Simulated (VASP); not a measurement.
# Band-edge properties of BN, part 8 of 8

Wanted: where the band edges of BN lie, how heavy the carriers are and how strain moves the gap. The start is a cell from a database of measured crystal structures.

VASP 6.6.1, plane waves and PAW; the level of theory is named at each step.

So far, least gap on mesh and path (eV): step 3 (bands on a dense mesh) 4.12; step 6 (k-mesh 12×12×4, points per path segment 16) 4.12; step 8 (k-mesh 12×12×4, points per path segment 16, strain hydrostatic …) 4.14; step 12 (k-mesh 12×12×4, points per path segment 16, strain along x -0.5 …) 4.10; step 18 (k-mesh 12×12×4, points per path segment 16, strain along y 0.5 %) 4.08.

The database entry behind the starting cell differs from later determinations by our own check (about 0.3 % short, minor phase), so it need not match the best structure at ambient conditions.

## 22. Bands of the strained cell

Level of this step: PBEsol; plane waves and PAW (B, N) (VASP).

Input file INCAR:

```
SYSTEM = BN
PREC = Accurate
ENCUT = 520
EDIFF = 1E-06
NELM = 100
ISMEAR = 0
SIGMA = 0.02
LREAL = .FALSE.
ALGO = Normal
GGA = PS
NBANDS = 22
LORBIT = 11
LWAVE = .FALSE.
LCHARG = .FALSE.
KPAR = 4
ISIF = 2
```

Input file POSCAR:

```
BN
1.0
    2.4982400000      0.0000000000      0.0000000000
   -1.2491200000      2.1635390000      0.0000000000
    0.0000000000      0.0000000000      6.6688785000
B N
2 2
Direct
    0.3333330000      0.6666670000      0.2500000000
    0.6666670000      0.3333330000      0.7500000000
    0.3333330000      0.6666670000      0.7500000000
    0.6666670000      0.3333330000      0.2500000000
```

Input file KPOINTS:

```
Automatic mesh
0
Gamma
12 12 4
0 0 0
```

Input file KPOINTS_OPT:

```
Line mode
16
Line-mode
Reciprocal
  0.00000000   0.00000000   0.00000000 GAMMA
  0.50000000   0.00000000   0.00000000 M

  0.50000000   0.00000000   0.00000000 M
  0.33333333   0.33333333   0.00000000 K

  0.33333333   0.33333333   0.00000000 K
  0.00000000   0.00000000   0.00000000 GAMMA

  0.00000000   0.00000000   0.00000000 GAMMA
  0.00000000   0.00000000   0.50000000 A

  0.00000000   0.00000000   0.50000000 A
  0.50000000   0.00000000   0.50000000 L

  0.50000000   0.00000000   0.50000000 L
  0.33333333   0.33333333   0.50000000 H

  0.33333333   0.33333333   0.50000000 H
  0.00000000   0.00000000   0.50000000 A

  0.50000000   0.00000000   0.50000000 L
  0.50000000   0.00000000   0.00000000 M

  0.33333333   0.33333333   0.00000000 K
  0.33333333   0.33333333   0.50000000 H
```

Potentials, in the order of the species: B and N (PBE family, release 64).

Launch:

```bash
$ mpirun -np 4 vasp_std
```

What it wrote:

```text
[... set-up lines as in an earlier step ...]
 entering main loop
       N       E                     dE             d eps       ncg     rms          rms(c)
DAV:   1     0.445168117828E+02    0.44517E+02   -0.74203E+03  2516   0.668E+02
DAV:   2    -0.372483281178E+02   -0.81765E+02   -0.76690E+02  3206   0.187E+02
DAV:   3    -0.400352245163E+02   -0.27869E+01   -0.27670E+01  3124   0.304E+01
DAV:   4    -0.400474677415E+02   -0.12243E-01   -0.12242E-01  2788   0.226E+00
[...]
DAV:  11    -0.365543411284E+02   -0.19630E-04   -0.31898E-05  3060   0.393E-02    0.169E-02
DAV:  12    -0.365543633977E+02   -0.22269E-04   -0.24174E-05  2724   0.243E-02    0.267E-03
DAV:  13    -0.365543636989E+02   -0.30117E-06   -0.26765E-07  2692   0.331E-03
   1 F= -.36554364E+02 E0= -.36554364E+02  d E =-.102249E-51
 Start KPOINTS_OPT (optional k-point list driver)
k-point batch [1-57\144]
       N       E                     dE             ncg
DAV:   1     0.254483073385E+03   -0.25690E+05     2508
DAV:   2    -0.417264207959E+04   -0.44271E+04     3314
DAV:   3    -0.432410902034E+04   -0.15147E+03     3188
DAV:   4    -0.432462809173E+04   -0.51907E+00     2710
DAV:   5    -0.432462984189E+04   -0.17502E-02     3070
DAV:   6    -0.432462985190E+04   -0.10005E-04     2888
DAV:   7    -0.432462985196E+04   -0.64285E-07     2592
[...]
k-point batch [115-144\144]
       N       E                     dE             ncg
DAV:   1     0.160177978047E+05   -0.25386E+05     1320
DAV:   2     0.139837624348E+05   -0.20340E+04     1640
DAV:   3     0.139168648846E+05   -0.66898E+02     1686
DAV:   4     0.139166099510E+05   -0.25493E+00     1410
DAV:   5     0.139166090494E+05   -0.90168E-03     1590
DAV:   6     0.139166090445E+05   -0.48871E-05     1516
DAV:   7     0.139166090444E+05   -0.30410E-07     1400
```

The job ended after 25 s (4 MPI ranks of AMD EPYC 7R43, shared host; peak memory 0.64 GiB; 86 s of CPU time).

From OUTCAR (step 22):

```text
  Total        0.7631522      0.7631520      0.1569688      0.0000000     -0.0000000      0.0000000
  in kB       33.9211092     33.9210997      6.9770561      0.0000000     -0.0000000      0.0000000
  external PRESSURE =      24.9397550 kB  Pullay stress =       0.0000000 kB

 POSITION                                       TOTAL-FORCE (eV/Angst)
 -----------------------------------------------------------------------------------
     -0.00000      1.44236      1.66722         0.000000      0.000000      0.000000
      1.24912      0.72118      5.00166         0.000000     -0.000000      0.000000
     -0.00000      1.44236      5.00166         0.000000     -0.000000      0.000000
      1.24912      0.72118      1.66722        -0.000000      0.000000      0.000000
 -----------------------------------------------------------------------------------
    total drift:                               -0.000208      0.000161      0.000002

  FREE ENERGIE OF THE ION-ELECTRON SYSTEM (eV)
  ---------------------------------------------------
  free  energy   TOTEN  =       -36.5543636989 eV

  energy  without entropy=      -36.5543636989  energy(sigma->0) =      -36.55436370

[... 2 parts as in an earlier step ...]

[... 1 further part left out ...]
[key lines of the parts left out:]
E-fermi :   2.3908
```

The run ends at a pressure of 2.49 GPa.

## 23. Deformation of the gap

This step: gap under strain, PBEsol; plane waves and PAW (VASP 6.6.1).

The slopes are differences of the gaps above.

No new run; the numbers come from the runs before.

Linear strain along the axis, or along all three; slopes differ where strain splits an edge or moves it to another point. Gap under strain:

```tsv
strain	gap at -0.5 % (eV)	gap unstrained (eV)	gap at +0.5 % (eV)	slope under compression (eV per unit strain)	slope under tension (eV per unit strain)
hydrostatic	4.139	4.125	4.11	-2.92	-3
along x	4.104	4.125	4.101	4.14	-4.8
along y	4.123	4.125	4.082	0.32	-8.52
along z	4.117	4.125	4.133	1.62	1.64
```

## 24. Orbitals for bands with HSE06

This step: PBE; plane waves and PAW (B, N) (VASP 6.6.1).

The hybrid starts from PBE orbitals, which saves many expensive cycles.

Input file INCAR:

```
SYSTEM = BN
PREC = Accurate
ENCUT = 520
EDIFF = 1E-05
NELM = 100
ISMEAR = 0
SIGMA = 0.02
LREAL = .FALSE.
ALGO = Normal
GGA = PE
NBANDS = 14
LORBIT = 11
LWAVE = .TRUE.
LCHARG = .FALSE.
KPAR = 4
```

POSCAR: that of step 22 with these lines changed.

```diff
@@ -4,3 +4,3 @@
    -1.2491200000      2.1635390000      0.0000000000
-    0.0000000000      0.0000000000      6.6688785000
+    0.0000000000      0.0000000000      6.6357000000
 B N
```

Input file KPOINTS:

```
Automatic mesh
0
Gamma
6 6 2
0 0 0
```

Launch:

```bash
$ mpirun -np 4 vasp_std
```

What it wrote:

```text
[banner, memory and clock lines left out]
running    4 mpi-ranks, on    1 nodes
 distrk:  each k-point on    1 cores,    4 groups
 distr:  one band on    1 cores,    1 groups

 POSCAR found type information on POSCAR B N
 POSCAR found :  2 types and       4 ions
 LDA part: xc-table for (Slater+PW92), standard interpolation
 POSCAR, INCAR and KPOINTS ok, starting setup
 FFT: planning ... GRIDC
 FFT: planning ... GRID_SOFT
 FFT: planning ... GRID
 WAVECAR not read
 entering main loop
       N       E                     dE             d eps       ncg     rms          rms(c)
DAV:   1     0.512966766160E+02    0.51297E+02   -0.83895E+03   400   0.107E+03
DAV:   2    -0.350141631459E+02   -0.86311E+02   -0.77526E+02   524   0.232E+02
DAV:   3    -0.387233143790E+02   -0.37092E+01   -0.36921E+01   530   0.506E+01
DAV:   4    -0.387520407261E+02   -0.28726E-01   -0.28725E-01   440   0.482E+00
DAV:   5    -0.387523855369E+02   -0.34481E-03   -0.34474E-03   536   0.505E-01    0.113E+01
DAV:   6    -0.355121260609E+02    0.32403E+01   -0.64229E+00   470   0.200E+01    0.511E+00
DAV:   7    -0.352192559196E+02    0.29287E+00   -0.52610E-01   476   0.590E+00    0.316E+00
DAV:   8    -0.351417182017E+02    0.77538E-01   -0.26308E-01   458   0.362E+00    0.429E-01
DAV:   9    -0.351381109665E+02    0.36072E-02   -0.14231E-02   428   0.985E-01    0.193E-01
DAV:  10    -0.351390258231E+02   -0.91486E-03   -0.12282E-03   434   0.287E-01    0.336E-02
DAV:  11    -0.351391260104E+02   -0.10019E-03   -0.11374E-04   476   0.916E-02    0.253E-02
DAV:  12    -0.351391335490E+02   -0.75386E-05   -0.28820E-05   410   0.418E-02
   1 F= -.35139134E+02 E0= -.35139134E+02  d E =-.102021E-39
 writing wavefunctions
```

Wall time 3.4 s (4 MPI ranks); peak memory 0.4 GiB.

OUTCAR, selected parts (step 24):

```text
   k-points           NKPTS =     14   k-points in BZ     NKDIM =     14   number of bands    NBANDS=     14

   NELECT =      16.0000    total number of electrons

 E-fermi :   2.4909

 k-point     1 :       0.0000    0.0000    0.0000
  band No.  band energies     occupation
    ...
      4      -1.8182      2.00000
      5       0.9912      2.00000
      6       0.9913      2.00000
      7       1.0282      2.00000
      8       1.0282      2.00000
      9       7.5746      0.00000
     10      12.6570      0.00000
     11      13.9226      0.00000
     12      13.9227      0.00000
     13      14.0461      0.00000
    ...

  Total        1.4329630      1.4329625      0.6501724      0.0000000     -0.0000000      0.0000000
  in kB       64.0117817     64.0117637     29.0438031      0.0000000     -0.0000000      0.0000000
  external PRESSURE =      52.3557829 kB  Pullay stress =       0.0000000 kB

 POSITION                                       TOTAL-FORCE (eV/Angst)
 -----------------------------------------------------------------------------------
     -0.00000      1.44236      1.65892         0.000000     -0.000000      0.000000
      1.24912      0.72118      4.97677        -0.000000      0.000000      0.000000
     -0.00000      1.44236      4.97677        -0.000000     -0.000000      0.000000
      1.24912      0.72118      1.65892         0.000000      0.000000      0.000000
 -----------------------------------------------------------------------------------
    total drift:                               -0.000226      0.000131      0.000003

  FREE ENERGIE OF THE ION-ELECTRON SYSTEM (eV)
  ---------------------------------------------------
  free  energy   TOTEN  =       -35.1391335490 eV

  energy  without entropy=      -35.1391335490  energy(sigma->0) =      -35.13913355

[... 7 parts as in an earlier step ...]

[... 9 further parts left out ...]
```

A gap read on the k-mesh alone can miss the band edges.

Numbers from this step:

| Quantity | Value |
| --- | --- |
| SCF cycles | 12 |
| bands | 14 |
| irreducible k-points | 14 |
| free energy (TOTEN) | -35.14 eV |
| Fermi energy | 2.491 eV |
| pressure | 5.236 GPa |
| valence top at k | 0.3333, 0.3333, 0.5 |
| gap on the k-mesh | 4.280 eV |
| least direct gap on the k-mesh | 4.652 eV |

At this level the gap is 4.28 eV on the k-mesh of the self-consistent run, which can miss the band edges.

## 25. Bands with HSE06

This step: HSE06; plane waves and PAW (B, N) (VASP 6.6.1).

A quarter of screened exact exchange corrects much of the semilocal gap error; its cost forces a coarser mesh.

Input file INCAR:

```
SYSTEM = BN
PREC = Accurate
ENCUT = 520
EDIFF = 1E-06
NELM = 100
ISMEAR = 0
SIGMA = 0.02
LREAL = .FALSE.
ALGO = Normal
LHFCALC = .TRUE.
AEXX = 0.25
GGA = PE
HFSCREEN = 0.2
LASPH = .TRUE.
NBANDS = 14
PRECFOCK = Fast
LORBIT = 11
LWAVE = .FALSE.
LCHARG = .FALSE.
KPAR = 4
ISIF = 2
```

POSCAR is that of step 24.

KPOINTS is that of step 24.

KPOINTS_OPT: that of step 22 with these lines changed.

```diff
@@ -1,3 +1,3 @@
 Line mode
-16
+8
 Line-mode
```

The WAVECAR or CHGCAR of an earlier step is read.

Launch:

```bash
$ mpirun -np 4 vasp_std
```

What it wrote:

```text
[banner, memory and clock lines left out]
running    4 mpi-ranks, on    1 nodes
 distrk:  each k-point on    1 cores,    4 groups
 distr:  one band on    1 cores,    1 groups

 POSCAR found type information on POSCAR B N
 POSCAR found :  2 types and       4 ions
 LDA part: xc-table for (Slater+PW92), standard interpolation
 found WAVECAR, reading the header
 POSCAR, INCAR and KPOINTS ok, starting setup
 FFT: planning ... GRIDC
 FFT: planning ... GRID_SOFT
 FFT: planning ... GRID
 reading WAVECAR
 the WAVECAR file was read successfully
 initial charge from wavefunction
 entering main loop
       N       E                     dE             d eps       ncg     rms          rms(c)
DAV:   1    -0.408481742506E+02   -0.40848E+02   -0.38742E-01   422   0.636E+00    0.666E-01
DAV:   2    -0.408513935119E+02   -0.32193E-02   -0.85354E-03   452   0.738E-01    0.447E-01
DAV:   3    -0.408499313765E+02    0.14621E-02   -0.12539E-03   458   0.279E-01    0.257E-01
DAV:   4    -0.408496326762E+02    0.29870E-03   -0.38740E-04   446   0.153E-01    0.150E-01
DAV:   5    -0.408495478452E+02    0.84831E-04   -0.58866E-05   434   0.668E-02    0.852E-02
DAV:   6    -0.408495206866E+02    0.27159E-04   -0.19531E-05   464   0.407E-02    0.461E-02
DAV:   7    -0.408495135709E+02    0.71157E-05   -0.54603E-06   452   0.224E-02    0.247E-02
DAV:   8    -0.408495115238E+02    0.20471E-05   -0.97894E-07   262   0.105E-02    0.140E-02
DAV:   9    -0.408495110346E+02    0.48925E-06   -0.39022E-07   208   0.678E-03
   1 F= -.40849511E+02 E0= -.40849511E+02  d E =-.381962E-40
 Start KPOINTS_OPT (optional k-point list driver)
k-point batch [1-14\72]
       N       E                     dE             ncg
DAV:   1    -0.331884184568E+02   -0.80286E+04      392
DAV:   2    -0.131067180827E+04   -0.12775E+04      496
DAV:   3    -0.140648477487E+04   -0.95813E+02      494
DAV:   4    -0.140795471385E+04   -0.14699E+01      530
DAV:   5    -0.140797143161E+04   -0.16718E-01      536
DAV:   6    -0.140797164406E+04   -0.21245E-03      512
DAV:   7    -0.140797164841E+04   -0.43471E-05      404
DAV:   8    -0.140797164856E+04   -0.14915E-06      382
[...]
k-point batch [71-72\72]
       N       E                     dE             ncg
DAV:   1     0.973441170132E+04   -0.17279E+04       56
DAV:   2     0.954980556894E+04   -0.18461E+03       68
DAV:   3     0.953789569316E+04   -0.11910E+02       74
DAV:   4     0.953773426001E+04   -0.16143E+00       68
DAV:   5     0.953773269916E+04   -0.15609E-02       68
DAV:   6     0.953773268636E+04   -0.12799E-04       68
DAV:   7     0.953773268623E+04   -0.12605E-06       52
```

It took 4.3 min on 4 MPI ranks; peak memory 0.88 GiB; 15 min of CPU time.

From OUTCAR (step 25):

```text
   k-points           NKPTS =     14   k-points in BZ     NKDIM =     72   number of bands    NBANDS=     14

   NELECT =      16.0000    total number of electrons

  exchange ACFDT corr.  =         0.00000000  see jH, gK, PRB 81, 115126

 E-fermi :   1.6657

 k-point     1 :       0.0000    0.0000    0.0000
  band No.  band energies     occupation
    ...
      4      -3.0494      2.00000
      5      -0.0848      2.00000
      6      -0.0847      2.00000
      7      -0.0437      2.00000
      8      -0.0437      2.00000
      9       7.9462      0.00000
     10      13.5821      0.00000
     11      14.8643      0.00000
     12      14.8644      0.00000
     13      15.0047      0.00000
    ...

  Total       -0.1756297     -0.1756297      0.5146097      0.0000000      0.0000000      0.0000000
  in kB       -7.8455426     -7.8455403     22.9880902      0.0000000      0.0000000      0.0000000
  external PRESSURE =       2.4323358 kB  Pullay stress =       0.0000000 kB

 POSITION                                       TOTAL-FORCE (eV/Angst)
 -----------------------------------------------------------------------------------
     -0.00000      1.44236      1.65892        -0.000000      0.000000      0.000000
      1.24912      0.72118      4.97677        -0.000000     -0.000000     -0.000000
     -0.00000      1.44236      4.97677        -0.000000      0.000000      0.000000
      1.24912      0.72118      1.65892         0.000000      0.000000     -0.000000
 -----------------------------------------------------------------------------------
    total drift:                                0.000000     -0.000000      0.000000

  FREE ENERGIE OF THE ION-ELECTRON SYSTEM (eV)
  ---------------------------------------------------
  free  energy   TOTEN  =       -40.8495110346 eV

  energy  without entropy=      -40.8495110346  energy(sigma->0) =      -40.84951103

[... 8 parts as in an earlier step ...]

[... 8 further parts left out ...]
```

The k-mesh is coarse for exact exchange; levels may shift by about 0.1 eV on a finer one.

This step gave:

```
SCF cycles                        : 9
free energy (TOTEN)               : -40.85 eV
Fermi energy                      : 1.666 eV
pressure                          : 0.2432 GPa
least gap on mesh and path        : 5.585 eV
least direct gap on mesh and path : 6.089 eV
valence top at k                  : 0.3571, 0.2857, 0
```

The electronic bands at the labelled points (eV, zero at the valence-band top; v1 is the highest filled band, c1 the lowest empty one):

```tsv
point	v4	v3	v2	v1	c1	c2	c3	c4
Γ	-1.60	-1.60	-1.56	-1.56	6.43	12.07	13.35	13.36
0.43 of the way	-4.79	-3.36	-3.03	-2.97	7.89	11.11	12.05	12.45
M	-4.66	-4.59	-1.58	-0.52	5.58	7.10	11.12	11.58
0.43 of the way	-5.81	-5.72	-1.22	-0.29	5.81	6.98	12.50	13.26
K	-7.99	-7.99	-0.11	-0.11	6.29	6.29	12.02	14.94
0.57 of the way	-5.07	-3.79	-3.73	-2.98	8.40	10.76	11.25	13.61
Γ	-1.60	-1.60	-1.56	-1.56	6.43	12.07	13.35	13.36
0.43 of the way	-1.59	-1.59	-1.56	-1.56	6.99	11.26	13.37	13.38
A	-1.58	-1.58	-1.58	-1.58	9.00	9.00	13.42	13.42
0.43 of the way	-4.46	-4.46	-3.00	-3.00	9.77	9.77	12.51	12.51
L	-4.63	-4.63	-1.03	-1.03	6.08	6.08	11.56	11.56
0.57 of the way	-6.45	-6.45	-0.51	-0.51	6.17	6.17	14.05	14.05
H	-8.00	-8.00	-0.03	-0.03	6.06	6.06	13.32	13.32
0.43 of the way	-5.02	-5.02	-2.90	-2.90	8.97	8.97	12.73	12.73
A	-1.58	-1.58	-1.58	-1.58	9.00	9.00	13.42	13.42
jump to L	-4.63	-4.63	-1.03	-1.03	6.08	6.08	11.56	11.56
0.43 of the way	-4.65	-4.61	-1.37	-0.70	5.71	6.64	11.36	11.60
M	-4.66	-4.59	-1.58	-0.52	5.58	7.10	11.12	11.58
jump to K	-7.99	-7.99	-0.11	-0.11	6.29	6.29	12.02	14.94
0.43 of the way	-8.00	-8.00	-0.08	-0.08	6.20	6.20	12.27	14.87
H	-8.00	-8.00	-0.03	-0.03	6.06	6.06	13.32	13.32
```

Of the projections kept (B, N), the largest for each band there; the rest of the weight can lie on other orbitals:

```tsv
point	v4	v3	v2	v1	c1	c2	c3	c4
Γ	N 0.69	N 0.69	N 0.70	N 0.70	N 1.00	N 0.98	B 0.83	B 0.82
M	N 0.59	N 0.59	N 0.84	N 0.93	B 0.99	B 0.75	B 0.53	B 0.72
K	B 0.53	B 0.53	N 0.99	N 0.99	B 0.95	B 0.95	-	N 0.80
Γ	N 0.69	N 0.69	N 0.70	N 0.70	N 1.00	N 0.98	B 0.83	B 0.82
A	N 0.69	N 0.69	N 0.69	N 0.69	N 0.96	N 0.96	B 0.82	B 0.82
L	N 0.59	N 0.59	N 0.88	N 0.88	B 0.87	B 0.87	B 0.67	B 0.67
```

The electronic bands as a text plot (rows in eV, shown from -8.0 to 11.6 only):

```
   11.2 |   +   +++      +  +     +         +               ++
   10.3 |    ++
    9.5 |    +++          ++        +++++             +++++
    8.7 |    +++            +      +                 +     +
    7.9 |   +  ++        +               +         ++
    7.1 |  +     +++++ +++   +++ ++       ++                 +
    6.3 |++     +   +++++       +           +++++++         + +++
    5.4 |        +++                                        ++
    4.6 |
    3.8 |
    3.0 |
    2.2 |
    1.4 |
    0.6 |
   -0.3 |        ********                      ****          ****
   -1.1 |       *  **  ***                  ***             *
   -1.9 |**    ****      ***   ******     **       **    *** *
   -2.7 |  ****             ***      *** *           *  *
   -3.5 |  *****          *****      ** *             ***
   -4.3 |*** ******            ***     * ****         **    **
   -5.1 |   *     *       ***     *  ***     *       ****
   -6.0 |  *       *     *   **    **         *    **    ***
   -6.8 |**  **     **    **   ****     *      *     *
   -7.6 |             ***                       * *           **
         Γ       M    K         Γ  A        L    H        A|LM|KH
```

At this level the gap is 5.58 eV.

## 26. What came out

- gap, PBEsol: 4.12 eV
- gap, HSE06 without spin-orbit coupling: 5.58 eV
- electron masses, over edge bands and x, y, z: 0.32 to 3.0 electron masses
- hole masses, over edge bands and x, y, z: 0.67 to 6.3 electron masses
- mean electronic dielectric constant: 4.12

**Reading.** In this P6_3/mmc structure, which need not be the stable phase, the PBEsol gap is 4.12 eV and indirect; the smallest direct gap is 4.58 eV. HSE06, on a coarser mesh, gives 5.58 eV, 1.47 eV more. The two step lengths give masses within 2 % of each other, so the edges are near parabolic along x, y and z; other directions were not tested. An edge lies off the Cartesian axes of reciprocal space, where x, y and z need not be principal axes, so masses along them can mix longitudinal and transverse values. Stretching all axes by 0.5 % moves the gap by -15 meV. Where a small direct gap sets a mass, a semilocal functional that makes the gap too small makes the mass too light; phonons, excitons and temperature are left out.

[Lines on the potential files, build, host, timing and source positions are cut from VASP's logs without a mark.]

[Logs are printed without paths, hosts, clocks, repeated set-up lines and the standing remarks that a program may print on its own settings, such as how far it seeks lower states.]

[Hosts, paths, dates, database ids (printed as entryN), source tags and the programs' standing remarks are cut or masked in the printed files.]

[In band tables of VASP the shares of atoms and orbitals are scaled to a sum of 1 inside the atoms' spheres.]
